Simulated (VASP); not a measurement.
## A VASP 6.6.1 single-point calculation on CsGeBr3

INCAR

```
ISIF = 2
GGA = PE
IMIX = 1
PREC = Accurate
NBANDS = 30
LWAVE = .FALSE.
LCHARG = .FALSE.
ENCUT = 600
AMIX = 0.2
EDIFF = 1E-7
TIME = 0.1
NELM = 120
ALGO = Damped
IBRION = -1
LREAL = .FALSE.
LASPH = .TRUE.
NSW = 0
ISMEAR = -1
SIGMA = 0.02
```

KPOINTS

```
KPOINTS created by Atomic Simulation Environment
0
Gamma
4 4 4
0 0 0
```

POSCAR

```
Cs Ge Br
 1.0000000000000000
     3.9788867884865589    2.2972113584077603    3.3461538627000000
    -3.9788867884865589    2.2972113584077603    3.3461538627000000
     0.0000000000000000   -4.5944227168155205    3.3461538627000000
 Cs  Ge  Br
   1   1   3
Cartesian
  0.0000000000000000 -0.0000000000000000  0.0104674944696863
 -0.0000000000000000  0.0000000000000001  4.7819767285479458
 -1.8834967842599262 -1.0874373754102633  3.4819801559060561
 -0.0000000000000001  2.1748747508205271  3.4819801559060566
  1.8834967842599262 -1.0874373754102635  3.4819801559060561
```

The recommended PBE PAW datasets give the neutral cell 44 valence electrons.

Command

```
mpirun -np 1 vasp_std
```

OSZICAR

```
N       E                     dE             d eps       ncg     rms           ort
DAV:   1     0.648149377691E+03    0.64815E+03   -0.16931E+04   390   0.218E+03
DAV:   2     0.231300212690E+03   -0.41685E+03   -0.39711E+03   390   0.563E+02
DAV:   3     0.711558490077E+02   -0.16014E+03   -0.15190E+03   390   0.242E+02
DAV:   4     0.155105241938E+02   -0.55645E+02   -0.53281E+02   390   0.166E+02
DAV:   5    -0.418859335146E+01   -0.19699E+02   -0.19187E+02   390   0.864E+01
SDA:   6    -0.368743564729E+01    0.50116E+00   -0.26434E+01   390   0.264E+02   0.000E+00
DMP:   7    -0.614417767966E+01   -0.24567E+01   -0.33955E+01   390   0.196E+02   0.227E+02
DMP:   8    -0.914155907375E+01   -0.29974E+01   -0.28420E+01   390   0.120E+02   0.259E+02
DMP:   9    -0.115544888781E+02   -0.24129E+01   -0.19050E+01   390   0.663E+01   0.196E+02
DMP:  10    -0.131312181600E+02   -0.15767E+01   -0.11337E+01   390   0.370E+01   0.120E+02
...
DMP:  41    -0.159361082808E+02   -0.17711E-05   -0.13437E-05   390   0.472E-05   0.137E-04
DMP:  42    -0.159361093718E+02   -0.10911E-05   -0.85116E-06   390   0.307E-05   0.857E-05
DMP:  43    -0.159361100591E+02   -0.68724E-06   -0.55267E-06   390   0.203E-05   0.551E-05
DMP:  44    -0.159361105060E+02   -0.44690E-06   -0.36774E-06   390   0.136E-05   0.365E-05
DMP:  45    -0.159361108062E+02   -0.30021E-06   -0.24921E-06   390   0.916E-06   0.248E-05
DMP:  46    -0.159361110134E+02   -0.20721E-06   -0.17060E-06   390   0.616E-06   0.172E-05
DMP:  47    -0.159361111591E+02   -0.14569E-06   -0.11727E-06   390   0.414E-06   0.120E-05
DMP:  48    -0.159361112625E+02   -0.10342E-06   -0.80730E-07   390   0.278E-06   0.834E-06
DMP:  49    -0.159361113363E+02   -0.73829E-07   -0.55613E-07   390   0.187E-06   0.582E-06
   1 F= -.15936111E+02 E0= -.15936111E+02  d E =-.171127E-10
```

From OUTCAR

```
k-points           NKPTS =     13   k-points in BZ     NKDIM =     13   number of bands    NBANDS=     30

   NELECT =      44.0000    total number of electrons

   dimension x,y,z NGX =    48 NGY =   48 NGZ =   48
   dimension x,y,z NGXF=    96 NGYF=   96 NGZF=   96

  energy-cutoff  :      600.00
  volume of cell :      183.51
      direct lattice vectors                 reciprocal lattice vectors
     3.978886788  2.297211358  3.346153863     0.125663289  0.072551734  0.099616858
    -3.978886788  2.297211358  3.346153863    -0.125663289  0.072551734  0.099616858
     0.000000000 -4.594422717  3.346153863     0.000000000 -0.145103467  0.099616858

 k-points in reciprocal lattice and weights: KPOINTS created by Atomic Simulation Env
   0.00000000  0.00000000  0.00000000       0.016
   0.25000000 -0.00000000  0.00000000       0.094
   0.50000000 -0.00000000  0.00000000       0.047
   0.25000000  0.25000000  0.00000000       0.094
   0.50000000  0.25000000 -0.00000000       0.188
  -0.25000000  0.25000000  0.00000000       0.094
   0.50000000  0.50000000  0.00000000       0.047
   0.25000000  0.25000000  0.25000000       0.031
   ...

 E-fermi :   1.7494

 k-point     1 :       0.0000    0.0000    0.0000
  band No.  band energies     occupation
      1     -23.5274      2.00000
      2     -23.5274      2.00000
      3     -23.5025      2.00000
      4     -23.5025      2.00000
      5     -23.4891      2.00000
      6     -20.1497      2.00000
      7     -13.9912      2.00000
      8     -13.2906      2.00000
      9     -13.2906      2.00000
     10      -6.9706      2.00000
     11      -6.9702      2.00000
     12      -6.9702      2.00000
     13      -5.9738      2.00000
     14      -3.4280      2.00000
     15      -3.4280      2.00000
     16      -2.7916      2.00000
     17      -1.1493      2.00000
     18      -1.1493      2.00000
     19      -0.9987      2.00000
     20      -0.8797      2.00000
     21      -0.8797      2.00000
     22      -0.8086      2.00000
     23       4.3908      0.00000
     24       5.2661      0.00000
     25       5.2662      0.00000
     26       5.5071      0.00000
     27       5.8635      0.00000
     28       5.8637      0.00000
     29       7.3253      0.00000
     30       8.9790      0.00000

 k-point     2 :       0.2500   -0.0000    0.0000
  band No.  band energies     occupation
      1     -23.5274      2.00000
      2     -23.5271      2.00000
      3     -23.5026      2.00000
      4     -23.5024      2.00000
      5     -23.4891      2.00000
      6     -20.1487      2.00000
      7     -13.9326      2.00000
      8     -13.3579      2.00000
      9     -13.2891      2.00000
     10      -6.9633      2.00000
     11      -6.9598      2.00000
     12      -6.9532      2.00000
     13      -6.2776      2.00000
     14      -3.3860      2.00000
     15      -3.3234      2.00000
     16      -2.2368      2.00000
     17      -1.2865      2.00000
     18      -1.2072      2.00000
     19      -1.0759      2.00000
     20      -1.0521      2.00000
     21      -0.9448      2.00000
     22      -0.6782      2.00000
     23       4.9547      0.00000
     24       5.0728      0.00000
     25       5.7016      0.00000
     26       5.7399      0.00000
     27       5.8322      0.00000
     28       6.4705      0.00000
     29       6.6486      0.00000
     30       7.8431      0.00000

 ...

  Total        1.1900389      1.1900389      1.1362229      0.0000000      0.0000000      0.0000000
  in kB       10.3899159     10.3899159      9.9200631      0.0000000      0.0000000      0.0000000
  external PRESSURE =      10.2332983 kB  Pullay stress =       0.0000000 kB

 POSITION                                       TOTAL-FORCE (eV/Angst)
 -----------------------------------------------------------------------------------
      0.00000      0.00000      0.01047         0.000000     -0.000000     -0.003338
      0.00000      0.00000      4.78198         0.000000     -0.000000      0.260984
     -1.88350     -1.08744      3.48198        -0.144192     -0.083249     -0.085882
      0.00000      2.17487      3.48198         0.000000      0.166499     -0.085882
      1.88350     -1.08744      3.48198         0.144192     -0.083249     -0.085882
 -----------------------------------------------------------------------------------
    total drift:                               -0.000000      0.000006     -0.002067

  FREE ENERGIE OF THE ION-ELECTRON SYSTEM (eV)
  ---------------------------------------------------
  free  energy   TOTEN  =       -15.9361113363 eV

  energy  without entropy=      -15.9361113363  energy(sigma->0) =      -15.93611134
```

It converged. Results: gap between bands v and c on the k mesh 1.28 eV; least direct gap on the k mesh 1.28 eV; pressure 1.0 GPa; largest force 0.26 eV/Å. Band v is the last that the valence electrons fill when counted band by band, and c is the next.

On sound settings PBE gives a gap of 1.28 eV on its mesh and a pressure of 1.0 GPa for the intended cell.

The run took about 2.6 min on one core of a shared host (Intel Xeon Platinum 8488C) and held 0.44 GiB at most.
